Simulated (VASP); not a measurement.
# In15O23F (a cell with a defect) in VASP: single point with PBE

Aim: the single point of In15O23F (a cell with a defect) with PBE.

Everything below comes from runs of VASP 6.6.1. Logs are shortened: lines on timing, memory, paths and dates and some standing lists are left out, and cuts for length are marked.

## Step 1: The cell of the first run

The cell holds a defect, 39 atoms: a = 8.910 Å, b = 8.910 Å, c = 8.910 Å, α = 109.47°, β = 109.47°, γ = 109.47°.

## Step 2: Single point, PBE, collinear spin

INCAR reads:

```
ALGO = Normal ; EDIFF = 1E-6
ENCUT = 520 ; GGA = PE
GGA_COMPAT = F ; ISIF = 2
ISMEAR = -1 ; ISPIN = 2
LASPH = T ; LCHARG = F
LORBIT = 11 ; LREAL = Auto
LWAVE = F ; MAGMOM = 0 0 0 0 0 0 0 0 0 0 0.01 0 0 0 0 0 0.35 0.06 0.03 0.18 0.04 0.15 0.04 0.05 0.03 0.08 0.02 0.11 0.01 0.01 0.02 0.03 0.06 0.06 0.08 0.02 0.03 0.34 0.29
NBANDS = 199 ; NELM = 200
NUPDOWN = 2.0 ; PREC = Accurate
SIGMA = 0.01
```

KPOINTS reads:

```
k-points
0
Gamma
  1 1 1
```

POSCAR reads:

```
In15O23F
1.0
   -5.1442825144      5.1442825144      5.1442825144
    5.1442825144     -5.1442825144      5.1442825144
    5.1442825144      5.1442825144     -5.1442825144
In F O
15 1 23
Direct
    0.2849605155      0.5308633945      0.7443999598
    0.7105095388      0.4655025489      0.2472657259
    0.0027782088      0.5020603366      0.0001200704
   -0.0014886397     -0.0006725182      0.4992153420
    0.7475288317      0.2809072569      0.5297695848
    0.2329441249      0.7077355398      0.4606620790
    0.7946145214      0.0440662958      0.7577410079
    0.2197676273      0.9685608496      0.2510015213
    0.5313820066      0.7448516615      0.2760319793
    0.7550109290      0.7848197181      0.0334633918
    0.5018527707      0.0001645587     -0.0030158494
    0.2545569160      0.2212134741      0.9695982437
    0.4678191931      0.2491027595      0.7139655423
    0.9664596544      0.2497469136      0.2169529401
    0.0365029845      0.7532811524      0.7852260388
    0.5296542242      0.7933632936      0.5549089105
    0.7949782439      0.5399435633      0.5318441547
    0.5060034873      0.2305352322      0.9580123598
    0.7777520012      0.7334749723      0.2650500288
    0.2088314965      0.4624445727      0.4665481364
    0.2746466081      0.0100424686      0.0449445594
    0.4619517659      0.4724948512      0.2152330977
    0.9619049621      0.7307580869      0.9932796068
    0.7326325927      0.2208828672      0.2663644723
    0.9531206374      0.5031859654      0.2251416459
    0.2312285966      0.9589603986      0.5056378270
    0.0500980550      0.2771025783      0.0129481533
    0.0380329071      0.4909503604      0.7632551060
    0.7309338765      0.9904928519      0.9521342307
    0.2740768304      0.7334763275      0.2329271060
    0.9919268235      0.9574520656      0.7305549934
    0.7351562180      0.2671884899      0.7760675681
    0.2660377548      0.7765168344      0.7308157814
    0.2225425239      0.2665569953      0.7311866964
    0.4922204600      0.7651733903      0.0324047896
    0.0104208971      0.0452864167      0.2720261634
    0.7574385665      0.0278938592      0.4917837520
    0.5424674088      0.5313548293      0.7921813332
    0.4702042286      0.2099822609      0.4616576097
```

Potentials or basis: VASP PAW PBE potentials, release 64 (In_d, F, O).

Run with:

```console
cat potpaw_PBE.64/In_d/POTCAR potpaw_PBE.64/F/POTCAR potpaw_PBE.64/O/POTCAR > POTCAR
mpirun -np 1 vasp_gam > vasp.out
```

OUTCAR:

```text
EDIFF = 1E-6
   ENCUT = 520
   GGA = PE
   ISIF = 2
   ISMEAR = -1
   ISPIN = 2
   LASPH = T
   LORBIT = 11
   LREAL = Auto
   NELM = 200
   NUPDOWN = 2.0
   PREC = Accurate

 ion  position               nearest neighbor table
   1  0.285  0.531  0.744-  20 2.14  28 2.18  34 2.18  38 2.19  35 2.25  33 2.29   6 3.38  13 3.41
                            11 3.42  10 3.45  15 3.46  14 3.86   4 3.88   9 3.89  12 3.91   3 3.92
   2  0.711  0.466  0.247-  25 2.16  22 2.16  17 2.17  19 2.19  18 2.25  24 2.31  12 3.34   9 3.36
                            11 3.40   5 3.42  14 3.46   6 3.82   4 3.89  13 3.90  10 3.90   3 3.93
   3  0.003  0.502  0.000-  32 2.18  25 2.19  23 2.20  30 2.21  28 2.21  27 2.21   7 3.34   6 3.36
                            15 3.40   8 3.40  14 3.42   5 3.43   9 3.85  10 3.87  12 3.88  13 3.90
   4  0.999  0.999  0.499-  19 2.17  34 2.17  26 2.21  36 2.22  37 2.23  31 2.23   7 3.38  10 3.40
                             9 3.41   8 3.42  13 3.42  12 3.43   6 3.84   1 3.88  15 3.88   5 3.88
   5  0.748  0.281  0.530-  39 2.14  24 2.17  17 2.20  37 2.20  28 2.26  32 2.27  13 3.40   7 3.41
                             2 3.42   3 3.43  15 3.47   8 3.86   4 3.88  11 3.88  14 3.89   9 3.92
   6  0.233  0.708  0.461-  20 2.14  26 2.14  33 2.16  25 2.21  16 2.24  30 2.25  14 3.35   3 3.36
                             1 3.38   8 3.44   9 3.55   2 3.82  15 3.83   4 3.84  11 3.91  13 3.95
   7  0.795  0.044  0.758-  29 2.14  16 2.19  32 2.19  31 2.19  27 2.22  37 2.23   3 3.34  12 3.38
                            14 3.38   4 3.38   5 3.41   9 3.54  11 3.88  15 3.90  13 3.90  10 3.91
   8  0.220  0.969  0.251-  39 2.11  21 2.16  36 2.23  23 2.24  26 2.27  30 2.27  13 3.39   3 3.40
                            10 3.41  15 3.41   4 3.42   6 3.44   5 3.86  11 3.91  12 3.91  14 3.91
   9  0.531  0.745  0.276-  22 2.11  30 2.16  35 2.16  37 2.22  19 2.26  16 2.38   2 3.36   4 3.41
[... 23 lines left out ...]
  26  0.231  0.959  0.506-   6 2.14   4 2.21  13 2.27   8 2.27
  27  0.050  0.277  0.013-  12 2.16   3 2.21   7 2.22  14 2.24
  28  0.038  0.491  0.763-   1 2.18   3 2.21   5 2.26  15 2.28
  29  0.731  0.990  0.952-   7 2.14  11 2.23  10 2.23  14 2.27
  30  0.274  0.733  0.233-   9 2.16   3 2.21   6 2.25   8 2.27
  31  0.992  0.957  0.731-  15 2.16   7 2.19   4 2.23  12 2.28
  32  0.735  0.267  0.776-   3 2.18   7 2.19  13 2.19   5 2.27
  33  0.266  0.777  0.731-   6 2.16  11 2.18  15 2.22   1 2.29
  34  0.223  0.267  0.731-   4 2.17   1 2.18  12 2.24  13 2.29
  35  0.492  0.765  0.032-   9 2.16  11 2.20   1 2.25  10 2.29
  36  0.010  0.045  0.272-  14 2.16   4 2.22   8 2.23  10 2.25
  37  0.757  0.028  0.492-   5 2.20   9 2.22   7 2.23   4 2.23
  38  0.542  0.531  0.792-  10 2.12  13 2.16   1 2.19
  39  0.470  0.210  0.462-   8 2.11   5 2.14  13 2.17

  LATTYP: Found a body centered cubic cell.
 ALAT       =    10.2885650288

  Lattice vectors:

 A1 = (  -5.1442825144,   5.1442825144,   5.1442825144)
 A2 = (   5.1442825144,  -5.1442825144,   5.1442825144)
 A3 = (   5.1442825144,   5.1442825144,  -5.1442825144)

Analysis of symmetry for initial positions (statically):
=====================================================================
 Subroutine PRICEL returns:
 Original cell was already a primitive cell.

 Routine SETGRP: Setting up the symmetry group for a
 body centered cubic supercell.

 Subroutine GETGRP returns: Found  1 space group operations
 (whereof  1 operations were pure point group operations)
 out of a pool of 48 trial point group operations.

The static configuration has the point symmetry C_1 .

Analysis of symmetry for dynamics (positions and initial velocities):
=====================================================================
 Subroutine PRICEL returns:
 Original cell was already a primitive cell.

 Routine SETGRP: Setting up the symmetry group for a
 body centered cubic supercell.

 Subroutine GETGRP returns: Found  1 space group operations
 (whereof  1 operations were pure point group operations)
 out of a pool of 48 trial point group operations.

The dynamic configuration has the point symmetry C_1 .

Analysis of structural, dynamic, and magnetic symmetry:
=====================================================================
 Subroutine PRICEL returns:
 Original cell was already a primitive cell.

 Routine SETGRP: Setting up the symmetry group for a
 body centered cubic supercell.

 Subroutine GETGRP returns: Found  1 space group operations
 (whereof  1 operations were pure point group operations)
 out of a pool of 48 trial point group operations.

The overall configuration has the point symmetry C_1 .

[... 138 lines left out ...]
 SYSTEM =  unknown system
   PREC   = accura    normal or accurate (medium, high low for compatibility)
   ISTART =      0    job   : 0-new  1-cont  2-samecut
   ICHARG =      2    charge: 1-file 2-atom 10-const
   ISPIN  =      2    spin polarized calculation?
   LNONCOLLINEAR =      F non collinear calculations
   LSORBIT =      F    spin-orbit coupling
   LASPH  =      T    aspherical Exc in radial PAW
   ENCUT  =  520.0 eV  38.22 Ry    6.18 a.u.  16.57 16.57 16.57*2*pi/ulx,y,z
   NELM   =    200;   NELMIN=  2; NELMDL= -5     # of ELM steps
   EDIFF  = 0.1E-05   stopping-criterion for ELM
   LREAL  =      T    real-space projection
   EDIFFG = 0.1E-04   stopping-criterion for IOM
   NSW    =      0    number of steps for IOM
   IBRION =     -1    ionic relax: 0-MD 1-quasi-New 2-CG
   NFREE  =      0    steps in history (QN), initial steepest desc. (CG)
   ISIF   =      2    stress and relaxation
   ISYM   =      2    0-nonsym 1-usesym 2-fastsym
   POTIM  = 0.5000    time-step for ionic-motion
   TEBEG  =    0.0;   TEEND  =   0.0 temperature during run
   PSTRESS=    0.0 pullay stress
   NELECT =     340.0000    total number of electrons
   NUPDOWN=       2.0000    fix difference up-down
   EMIN   =  10.00;   EMAX   =-10.00  energy-range for DOS
   EFERMI =   0.00;   METHOD = LEGACY
   ISMEAR =    -1;   SIGMA  =   0.01  broadening in eV -4-tet -1-fermi 0-gaus
   EFERMI_NEDOS =   21; number of points for ismear=-14 and -15
   IALGO  =     38    algorithm
   IMIX   =      4    mixing-type and parameters
     AMIX     =   0.40;   BMIX     =  1.00
     AMIX_MAG =   1.60;   BMIX_MAG =  1.00
  volume/ion in A,a.u.               =      13.96        94.23
  Fermi-wavevector in a.u.,A,eV,Ry     =   1.399232  2.644165 26.638161  1.957850
  Thomas-Fermi vector in A             =   2.522312
   LORBIT       =     11    0 simple, 1 ext, 2 COOP (PROOUT), +10 PAW based schemes
   GGA     = PE    functional components
   LHFCALC =     F    Hartree Fock is set to
   AEXX    =    0.0000 exact exchange contribution
   IVDW    =     0    specifies the selected vdW correction
   LEPSILON=     F    determine dielectric tensor
   LRPA    =     F    only Hartree local field effects (RPA)
 spin polarized calculation
  energy-cutoff  :      520.00
  volume of cell :      544.55
 maximum number of plane-waves:      7314
 NGX is ok and might be reduce to    70
   NGX = 33   NGY = 33   NGZ = 33

 number of electron     340.0000014 magnetization       2.0000001

 Free energy of the ion-electron system (eV)
  ---------------------------------------------------
  ext. energy  EPLUGINS =         0.00000000
  ---------------------------------------------------
  free energy    TOTEN  =      -211.22762816 eV

  energy without entropy =     -211.22174217  energy(sigma->0) =     -211.22468517

 E-fermi :   4.4740     XC(G=0): -10.4746

 val. band max:        4.4500898369   @ k =   0.0000   0.0000   0.0000
 cond. band min:       4.4978232620   @ k =   0.0000   0.0000   0.0000
 fundamental gap:      0.0477334251
 Fermi energy:         4.6660260317

 spin component 1

 k-point     1 :       0.0000    0.0000    0.0000
  band No.  band energies     occupation
      1     -17.7954      1.00000
      2     -13.2093      1.00000
      3     -12.7247      1.00000
      4     -12.6875      1.00000
      5     -12.6701      1.00000
      6     -12.6419      1.00000
[... 174 lines left out ...]
    181       9.8090      0.00000
    182       9.8385      0.00000
 Fermi energy:         4.4740489900

 spin component 2

 k-point     1 :       0.0000    0.0000    0.0000
  band No.  band energies     occupation
      1     -17.7949      1.00000
      2     -13.1238      1.00000
      3     -12.6584      1.00000
      4     -12.5922      1.00000
      5     -12.5859      1.00000
      6     -12.5706      1.00000
[... 174 lines left out ...]
    181       9.8477      0.00000
    182       9.8857      0.00000
 [bands above 182 left out]

------------------------ aborting loop because EDIFF is reached ----------------------------------------

  FORCE on cell =-STRESS in cart. coord.  units (eV):
  Direction    XX          YY          ZZ          XY          YZ          ZX
  --------------------------------------------------------------------------------------
  -------------------------------------------------------------------------------------
  Total        3.4594155      3.7334975      3.4191207      0.3942225      0.9771646      0.2668467
  in kB       10.1783853     10.9847968     10.0598289      1.1598921      2.8750400      0.7851236
  external PRESSURE =      10.4076703 kB  Pullay stress =       0.0000000 kB

 VOLUME and BASIS-vectors are now :
 -----------------------------------------------------------------------------
  energy-cutoff  :      520.00
  volume of cell :      544.55
      direct lattice vectors                 reciprocal lattice vectors
    -5.144282514  5.144282514  5.144282514     0.000000000  0.097195284  0.097195284
     5.144282514 -5.144282514  5.144282514     0.097195284  0.000000000  0.097195284
     5.144282514  5.144282514 -5.144282514     0.097195284  0.097195284  0.000000000

 POSITION                                       TOTAL-FORCE (eV/Angst)
 -----------------------------------------------------------------------------------
      5.09440      2.56441      0.36742         0.044196     -0.057916     -0.017012
      0.01162      2.53239      4.77773        -0.015947      0.082900      0.065250
      2.56907     -2.56783      2.59641        -0.046727      0.061764     -0.038030
      2.57230      2.56391      7.70934        -0.011260     -0.001649     -0.030977
      0.32485      5.12572      2.56528         0.041424      0.130319      0.090324
      4.81224     -0.07269      2.46935        -0.084997     -0.018912     -0.071022
[... 31 lines left out ...]
      4.01804      4.13237      1.44884        -0.062120      0.070324      0.092096
      1.03624      3.71355      1.12417        -0.000083     -0.176607     -0.049872
 -----------------------------------------------------------------------------------
    total drift:                               -0.007263     -0.019701      0.000136

  FREE ENERGIE OF THE ION-ELECTRON SYSTEM (eV)
  ---------------------------------------------------
  free  energy   TOTEN  =      -211.2276281609 eV

  energy  without entropy=     -211.2217421734  energy(sigma->0) =     -211.22468517

 total charge

# of ion       s       p       d       tot
------------------------------------------
    1        0.623   0.625  10.044  11.291
    2        0.625   0.622  10.044  11.292
    3        0.630   0.624  10.048  11.302
    4        0.632   0.622  10.044  11.297
    5        0.622   0.619  10.042  11.283
    6        0.630   0.618  10.045  11.293
[... 31 lines left out ...]
   38        1.572   3.362   0.000   4.934
   39        1.572   3.376   0.000   4.948
--------------------------------------------------
tot         47.150  92.239 150.649 290.037

 magnetization (x)

# of ion       s       p       d       tot
------------------------------------------
    1       -0.007  -0.006   0.004  -0.009
    2       -0.004  -0.004   0.000  -0.008
    3       -0.004  -0.002   0.006   0.000
    4       -0.004  -0.003   0.007  -0.000
    5       -0.006  -0.006   0.003  -0.009
    6       -0.005  -0.003   0.003  -0.004
[... 31 lines left out ...]
   38        0.004   0.277   0.000   0.281
   39        0.003   0.239   0.000   0.242
--------------------------------------------------
tot         -0.051   1.646   0.060   1.655
```

Run time: 29 min. Hardware: 1 thread of Intel Xeon 8259CL, shared host; peak memory 0.96 GiB.

Results:

| Item | Value |
| --- | --- |
| Free energy | -211.2276 eV |
| Pressure | 1.0 GPa |
| Largest force | 0.184 eV/Å |
| Net moment | 2.00 μB per cell |
| Site moments | In -0.01, +0.00, -0.00 (each value once); F +0.00; O +0.29, +0.05, +0.02, +0.15, +0.03, +0.13, +0.04, +0.07, +0.01, +0.09, +0.28, +0.24 (each value once) μB |
| Valence electrons inside the program's atomic spheres | In 11.29, 11.30, 11.28 (each value once); F 6.09; O 4.93, 4.99, 5.00, 4.96, 4.98, 4.97, 4.95 (each value once) |

Forces on the atoms (eV/Å):
```
In   0.044 -0.058 -0.017
In  -0.016  0.083  0.065
In  -0.047  0.062 -0.038
In  -0.011 -0.002 -0.031
In   0.041  0.130  0.090
In  -0.085 -0.019 -0.071
In   0.043  0.038  0.061
In  -0.099 -0.015 -0.078
In   0.022 -0.034  0.046
In   0.116 -0.029 -0.055
In  -0.064 -0.013 -0.097
In  -0.009 -0.058 -0.092
In   0.044  0.081 -0.048
In   0.015 -0.042  0.108
In  -0.087  0.052  0.036
F   -0.024  0.038  0.018
O    0.030 -0.036 -0.001
O    0.027  0.026 -0.037
O    0.028  0.045 -0.018
O   -0.093  0.015 -0.036
O    0.059  0.028 -0.006
O   -0.047  0.025 -0.063
O    0.014 -0.036 -0.022
O    0.062 -0.019 -0.096
O   -0.007 -0.054 -0.003
O    0.070 -0.039  0.083
O   -0.028  0.057  0.029
O    0.029  0.059 -0.028
O    0.001 -0.026 -0.018
O   -0.008  0.015  0.042
O   -0.031 -0.031 -0.002
O    0.074 -0.091 -0.038
O    0.015  0.035  0.130
O   -0.030 -0.059  0.082
O    0.046 -0.031  0.036
O   -0.040  0.016 -0.006
O    0.006 -0.008  0.033
O   -0.062  0.070  0.092
O    0.000 -0.177 -0.050
```

Stress tensor (GPa, compression positive):
```
1.02 0.12 0.08
0.12 1.10 0.29
0.08 0.29 1.01
```

Caveat: the k points lie up to 0.86 Å⁻¹ apart, too coarse for converged energies, forces and pressures; spin-orbit coupling is left out, which moves the levels of the heavy elements; the total moment is fixed, so each spin has its own Fermi level and the state may be an excited one.
